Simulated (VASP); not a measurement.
# CuS (Fm-3m) in VASP: single point with PBEsol+D3(BJ)

Aim: the single point of CuS with PBEsol+D3(BJ).

Everything below comes from runs of VASP 6.6.1. Logs are shortened: lines on timing, memory, paths and dates and some standing lists are left out, and cuts for length are marked.

## (1) The cell of the first run

It takes space group Fm-3m (No. 225, cubic). The conventional cell has a = 4.880 Å, b = 4.880 Å, c = 4.880 Å, α = 90.00°, β = 90.00°, γ = 90.00°. Within 3.2 Å of Cu (site symmetry m-3m) lie 6 S at 2.44 Å. Within 3.2 Å of S (site symmetry m-3m) lie 6 Cu at 2.44 Å.

## (2) Single point, PBEsol+D3(BJ)

INCAR

```
SYSTEM = CuS
PREC = Accurate
ENCUT = 600
EDIFF = 1E-6
ISMEAR = 0
SIGMA = 0.1
LREAL = .FALSE.
LASPH = .TRUE.
NELM = 120
ALGO = Normal
ISIF = 2
LWAVE = .FALSE.
LCHARG = .FALSE.
GGA = PS
IVDW = 12
NBANDS = 16
GGA_COMPAT = .FALSE.
```

KPOINTS

```
regular mesh
0
G
  9 9 9
  0 0 0
```

POSCAR

```
CuS
1.0
    3.4505440000      0.0000000000      0.0000000000
    1.7252720000      2.9882587609      0.0000000000
    1.7252720000      0.9960862536      2.8173573783
Cu S
1 1
Direct
    0.0000000000      0.0000000000      0.0000000000
    0.5000000000      0.5000000000      0.5000000000
```

Potentials or basis: VASP PAW PBE potentials, release 64 (Cu, S).

Command:

```console
> cat potpaw_PBE.64/Cu/POTCAR potpaw_PBE.64/S/POTCAR > POTCAR
> mpirun -np 1 vasp_std > vasp.out
```

OUTCAR:

```text
SYSTEM = CuS
   PREC = Accurate
   ENCUT = 600
   EDIFF = 1E-6
   ISMEAR = 0
   LREAL = .FALSE.
   LASPH = .TRUE.
   NELM = 120
   ISIF = 2
   GGA = PS
   IVDW = 12
 IVDW          = 12

 ion  position               nearest neighbor table
   1  0.000  0.000  0.000-   2 2.44   2 2.44   2 2.44   2 2.44   2 2.44   2 2.44
   2  0.500  0.500  0.500-   1 2.44   1 2.44   1 2.44   1 2.44   1 2.44   1 2.44

  LATTYP: Found a face centered cubic cell.
 ALAT       =     4.8798061224

  Lattice vectors:

 A1 = (   3.4505440000,   0.0000000000,   0.0000000000)
 A2 = (   1.7252720000,   2.9882587609,   0.0000000000)
 A3 = (   1.7252720000,   0.9960862536,   2.8173573783)

Analysis of symmetry for initial positions (statically):
=====================================================================
 Subroutine PRICEL returns:
 Original cell was already a primitive cell.

 Routine SETGRP: Setting up the symmetry group for a
 face centered cubic supercell.

 Subroutine GETGRP returns: Found 48 space group operations
 (whereof 48 operations were pure point group operations)
 out of a pool of 48 trial point group operations.

The static configuration has the point symmetry O_h .

Analysis of symmetry for dynamics (positions and initial velocities):
=====================================================================
 Subroutine PRICEL returns:
 Original cell was already a primitive cell.

 Routine SETGRP: Setting up the symmetry group for a
 face centered cubic supercell.

 Subroutine GETGRP returns: Found 48 space group operations
 (whereof 48 operations were pure point group operations)
 out of a pool of 48 trial point group operations.

The dynamic configuration has the point symmetry O_h .

 Subroutine INISYM returns: Found 48 space group operations
 (whereof 48 operations are pure point group operations),
 and found     1 'primitive' translations

----------------------------------------------------------------------------------------

                                     Primitive cell

  volume of cell :      29.0501

  direct lattice vectors                    reciprocal lattice vectors
     3.450544000  0.000000000  0.000000000     0.289809375 -0.167321521 -0.118314182
     1.725272000  2.988258761  0.000000000     0.000000000  0.334643041 -0.118314182
     1.725272000  0.996086254  2.817357378     0.000000000  0.000000000  0.354942546

  length of vectors
     3.450544000  3.450544000  3.450544000     0.354942546  0.354942546  0.354942546

  position of ions in fractional coordinates (direct lattice)
     0.000000000  0.000000000  0.000000000
     0.500000000  0.500000000  0.500000000

  ion indices of the primitive-cell ions
   primitive index   ion index
                 1           1
                 2           2

----------------------------------------------------------------------------------------

 KPOINTS: regular mesh

Automatic generation of k-mesh.
 Grid dimensions read from file:
 generate k-points for:    9    9    9

 Generating k-lattice:

  Cartesian coordinates                     Fractional coordinates (reciprocal lattice)
     0.032201042 -0.018591280 -0.013146020     0.111111111  0.000000000  0.000000000
     0.000000000  0.037182560 -0.013146020     0.000000000  0.111111111  0.000000000
     0.000000000  0.000000000  0.039438061     0.000000000  0.000000000  0.111111111

  Length of vectors
     0.039438061  0.039438061  0.039438061

  Shift w.r.t. Gamma in fractional coordinates (k-lattice)
     0.000000000  0.000000000  0.000000000

 Subroutine IBZKPT returns following result:
 ===========================================

 Found     35 irreducible k-points:

 Following reciprocal coordinates:
            Coordinates               Weight
  0.000000  0.000000  0.000000      1.000000
  0.111111  0.000000  0.000000      8.000000
  0.222222 -0.000000 -0.000000      8.000000
  0.333333  0.000000 -0.000000      8.000000
  0.444444 -0.000000 -0.000000      8.000000
  0.111111  0.111111  0.000000      6.000000
[... 16 lines left out ...]
 -0.333333  0.333333  0.000000     12.000000
  0.444444  0.444444 -0.000000      6.000000
 [... further k-points ...]
   k-points           NKPTS =     35   k-points in BZ     NKDIM =     35   number of bands    NBANDS=     16
   number of dos      NEDOS =    301   number of ions     NIONS =      2
   total plane-waves  NPLWV =  21952
   dimension x,y,z NGX =    28 NGY =   28 NGZ =   28
   dimension x,y,z NGXF=    56 NGYF=   56 NGZF=   56
   ions per type =               1   1
   NGX,Y,Z   is equivalent  to a cutoff of  13.49, 13.49, 13.49 a.u.
   NGXF,Y,Z  is equivalent  to a cutoff of  26.98, 26.98, 26.98 a.u.
 SYSTEM =  CuS
   PREC   = accura    normal or accurate (medium, high low for compatibility)
   ISTART =      0    job   : 0-new  1-cont  2-samecut
   ICHARG =      2    charge: 1-file 2-atom 10-const
   ISPIN  =      1    spin polarized calculation?
   LNONCOLLINEAR =      F non collinear calculations
   LSORBIT =      F    spin-orbit coupling
   LASPH  =      T    aspherical Exc in radial PAW
   ENCUT  =  600.0 eV  44.10 Ry    6.64 a.u.   6.89  6.89  6.89*2*pi/ulx,y,z
   NELM   =    120;   NELMIN=  2; NELMDL= -5     # of ELM steps
   EDIFF  = 0.1E-05   stopping-criterion for ELM
   LREAL  =      F    real-space projection
   EDIFFG = 0.1E-04   stopping-criterion for IOM
   NSW    =      0    number of steps for IOM
   IBRION =     -1    ionic relax: 0-MD 1-quasi-New 2-CG
   NFREE  =      0    steps in history (QN), initial steepest desc. (CG)
   ISIF   =      2    stress and relaxation
   ISYM   =      2    0-nonsym 1-usesym 2-fastsym
   POTIM  = 0.5000    time-step for ionic-motion
   TEBEG  =    0.0;   TEEND  =   0.0 temperature during run
   PSTRESS=    0.0 pullay stress
   NELECT =      17.0000    total number of electrons
   NUPDOWN=      -1.0000    fix difference up-down
   EMIN   =  10.00;   EMAX   =-10.00  energy-range for DOS
   EFERMI =   0.00;   METHOD = LEGACY
   ISMEAR =     0;   SIGMA  =   0.10  broadening in eV -4-tet -1-fermi 0-gaus
   EFERMI_NEDOS =   21; number of points for ismear=-14 and -15
   IALGO  =     38    algorithm
   IMIX   =      4    mixing-type and parameters
     AMIX     =   0.40;   BMIX     =  1.00
     AMIX_MAG =   1.60;   BMIX_MAG =  1.00
  volume/ion in A,a.u.               =      14.53        98.02
  Fermi-wavevector in a.u.,A,eV,Ry     =   1.369331  2.587661 25.511856  1.875068
  Thomas-Fermi vector in A             =   2.495216
   LORBIT       =      0    0 simple, 1 ext, 2 COOP (PROOUT), +10 PAW based schemes
   GGA     = PS    functional components
   LHFCALC =     F    Hartree Fock is set to
   AEXX    =    0.0000 exact exchange contribution
   IVDW    =    12    specifies the selected vdW correction
   LEPSILON=     F    determine dielectric tensor
   LRPA    =     F    only Hartree local field effects (RPA)
 non-spin polarized calculation
 Gauss-broadening in eV      SIGMA  =   0.10
  energy-cutoff  :      600.00
  volume of cell :       29.05
 maximum number of plane-waves:       984
   NGX = 13   NGY = 13   NGZ = 13

 number of electron      16.9999986 magnetization

 Free energy of the ion-electron system (eV)
  ---------------------------------------------------
  ext. energy  EPLUGINS =         0.00000000
  ---------------------------------------------------
  free energy    TOTEN  =        -8.97663839 eV

  energy without entropy =       -8.97103806  energy(sigma->0) =       -8.97383823

 E-fermi :   6.7849     XC(G=0): -11.5895

 val. band max:        6.6604761985   @ k =  -0.2222   0.3333   0.1111
 cond. band min:       6.8156853425   @ k =   0.2222  -0.0000  -0.0000
 fundamental gap:      0.1552091439
 Fermi energy:         6.7848698767

 k-point     1 :       0.0000    0.0000    0.0000
  band No.  band energies     occupation
      1      -8.0381      2.00000
      2       3.7927      2.00000
      3       3.7927      2.00000
      4       3.8424      2.00000
      5       3.8424      2.00000
      6       3.8424      2.00000
[... 8 lines left out ...]
     15      19.9129      0.00000
     16      19.9129      0.00000

 k-point     2 :       0.1111    0.0000    0.0000
  band No.  band energies     occupation
      1      -7.8754      2.00000
      2       3.5521      2.00000
      3       3.5521      2.00000
      4       3.6079      2.00000
      5       3.8841      2.00000
      6       3.8841      2.00000
[... 8 lines left out ...]
     15      18.2388      0.00000
     16      20.0147      0.00000

 k-point     3 :       0.2222   -0.0000   -0.0000
  band No.  band energies     occupation
      1      -7.4148      2.00000
      2       2.4348      2.00000
      3       3.0876      2.00000
      4       3.0876      2.00000
      5       4.0085      2.00000
      6       4.0085      2.00000
[... 8 lines left out ...]
     15      18.2825      0.00000
     16      19.6112      0.00000

 k-point     4 :       0.3333    0.0000   -0.0000
  band No.  band energies     occupation
      1      -6.7640      2.00000
      2       0.8375      2.00000
      3       2.6902      2.00000
      4       2.6902      2.00000
      5       4.1568      2.00000
      6       4.1568      2.00000
[... 8 lines left out ...]
     15      19.5828      0.00000
     16      19.7515      0.00000

 k-point     5 :       0.4444   -0.0000   -0.0000
  band No.  band energies     occupation
      1      -6.2084      2.00000
      2      -0.2647      2.00000
      3       2.4719      2.00000
      4       2.4719      2.00000
      5       4.2576      2.00000
      6       4.2576      2.00000
[... 8 lines left out ...]
     15      21.0538      0.00000
     16      21.0538      0.00000

 k-point     6 :       0.1111    0.1111    0.0000
  band No.  band energies     occupation
      1      -7.8229      2.00000
      2       3.1924      2.00000
      3       3.7666      2.00000
      4       3.7666      2.00000
      5       3.7877      2.00000
      6       3.8173      2.00000
[... 8 lines left out ...]
     15      20.1070      0.00000
     16      21.2313      0.00000

 k-point     7 :       0.2222    0.1111   -0.0000
  band No.  band energies     occupation
      1      -7.4660      2.00000
      2       2.5007      2.00000
      3       3.3248      2.00000
      4       3.4044      2.00000
      5       3.8840      2.00000
      6       3.9853      2.00000
[... 8 lines left out ...]
     15      19.6274      0.00000
     16      21.0979      0.00000

 k-point     8 :       0.3333    0.1111   -0.0000
  band No.  band energies     occupation
      1      -6.8812      2.00000
      2       1.3262      2.00000
      3       2.7135      2.00000
      4       2.9413      2.00000
      5       4.0247      2.00000
      6       4.1586      2.00000
[... 8 lines left out ...]
     15      20.3756      0.00000
     16      20.9364      0.00000

 k-point     9 :       0.4444    0.1111   -0.0000
  band No.  band energies     occupation
      1      -6.2777      2.00000
      2       0.1486      2.00000
      3       2.4046      2.00000
      4       2.6053      2.00000
      5       4.1730      2.00000
      6       4.2668      2.00000
[... 8 lines left out ...]
     15      21.4841      0.00000
     16      21.9947      0.00000
[... 172 lines left out ...]
 k-point    19 :      -0.2222    0.2222    0.0000
  band No.  band energies     occupation
      1      -6.5760      2.00000
      2       1.0862      2.00000
      3       2.5835      2.00000
      4       2.5964      2.00000
      5       4.1079      2.00000
      6       4.2283      2.00000
[... 8 lines left out ...]
     15      22.6599      0.00000
     16      23.2115      0.00000

 k-point    20 :       0.3333    0.3333   -0.0000
  band No.  band energies     occupation
      1      -6.4677      2.00000
      2       1.1590      2.00000
      3       3.4870      2.00000
      4       3.6376      2.00000
      5       3.6376      2.00000
      6       3.9503      2.00000
[... 8 lines left out ...]
     15      21.5537      0.00000
     16      25.0519      0.00000

 k-point    21 :       0.4444    0.3333   -0.0000
  band No.  band energies     occupation
      1      -6.0804      2.00000
      2       0.9335      2.00000
      3       2.8803      2.00000
      4       3.2940      2.00000
      5       3.8596      2.00000
      6       4.2451      2.00000
[... 8 lines left out ...]
     15      22.5216      0.00000
     16      24.5221      0.00000

 k-point    22 :      -0.4444    0.3333    0.0000
  band No.  band energies     occupation
      1      -5.7980      2.00000
      2       0.9737      2.00000
      3       1.8926      2.00000
      4       2.8839      2.00000
      5       4.0429      2.00000
      6       4.3379      2.00000
[... 8 lines left out ...]
     15      21.7048      0.00000
     16      24.9550      0.00000

 k-point    23 :      -0.3333    0.3333    0.0000
  band No.  band energies     occupation
      1      -5.7960      2.00000
      2       0.8868      2.00000
      3       1.5571      2.00000
      4       2.6209      2.00000
      5       4.2123      2.00000
      6       4.2850      2.00000
[... 8 lines left out ...]
     15      20.2396      0.00000
     16      25.7890      0.00000

 k-point    24 :       0.4444    0.4444   -0.0000
  band No.  band energies     occupation
      1      -5.8973      2.00000
      2       0.8410      2.00000
      3       3.3812      2.00000
      4       3.7951      2.00000
      5       3.7951      2.00000
      6       3.9966      2.00000
[... 8 lines left out ...]
     15      22.3965      0.00000
     16      23.7752      0.00000

 [... further k-points ...]

------------------------ aborting loop because EDIFF is reached ----------------------------------------

 Edisp (eV)   -0.74183

 E8    (eV) :    -0.4568

  FORCE on cell =-STRESS in cart. coord.  units (eV):
  Direction    XX          YY          ZZ          XY          YZ          ZX
  --------------------------------------------------------------------------------------
  -------------------------------------------------------------------------------------
  Total      -1.62350    -1.62350    -1.62350    -0.00000     0.00000    -0.00000
  in kB     -89.53968   -89.53968   -89.53968    -0.00000     0.00000    -0.00000
  external pressure =      -89.54 kB  Pullay stress =        0.00 kB

 VOLUME and BASIS-vectors are now :
 -----------------------------------------------------------------------------
  energy-cutoff  :      600.00
  volume of cell :       29.05
      direct lattice vectors                 reciprocal lattice vectors
     3.450544000  0.000000000  0.000000000     0.289809375 -0.167321521 -0.118314182
     1.725272000  2.988258761  0.000000000     0.000000000  0.334643041 -0.118314182
     1.725272000  0.996086254  2.817357378     0.000000000  0.000000000  0.354942546

 POSITION                                       TOTAL-FORCE (eV/Angst)
 -----------------------------------------------------------------------------------
      0.00000      0.00000      0.00000        -0.000000     -0.000000      0.000000
      3.45054      1.99217      1.40868         0.000000      0.000000      0.000000
 -----------------------------------------------------------------------------------
    total drift:                                0.000000     -0.000000     -0.000000

  FREE ENERGIE OF THE ION-ELECTRON SYSTEM (eV)
  ---------------------------------------------------
  free  energy   TOTEN  =        -9.7184654673 eV

  energy  without entropy=       -9.7128651348  energy(sigma->0) =       -9.71566530
```

Run time: 20 s. Hardware: 1 thread of Intel Xeon 8481C, shared host; peak memory 0.17 GiB.

What came out:

```yaml
Free_energy: -9.7185 eV
Pressure: -9.0 GPa
Band_gap_on_the_k_mesh: zero (an odd number of electrons rules out a gap without spin polarisation)
Dispersion_energy_per_atom: -0.371 eV
```

Levels at points of the mesh, in eV from the Fermi level:
```
           k point  band 7  band 8  band 9  band 10  band 11  band 12
(0.00, 0.00, 0.00)   -0.83   -0.83   -0.83     3.66     9.66     9.66
```

Caveat: the cell stands under tension; the PAW data sets were made with another functional, which shifts forces and pressure a little; an odd number of electrons without spin polarisation forces a metal; a magnetic or distorted state may lie lower.

The gap in the log of VASP goes by the Fermi energy; the results here count the filled bands.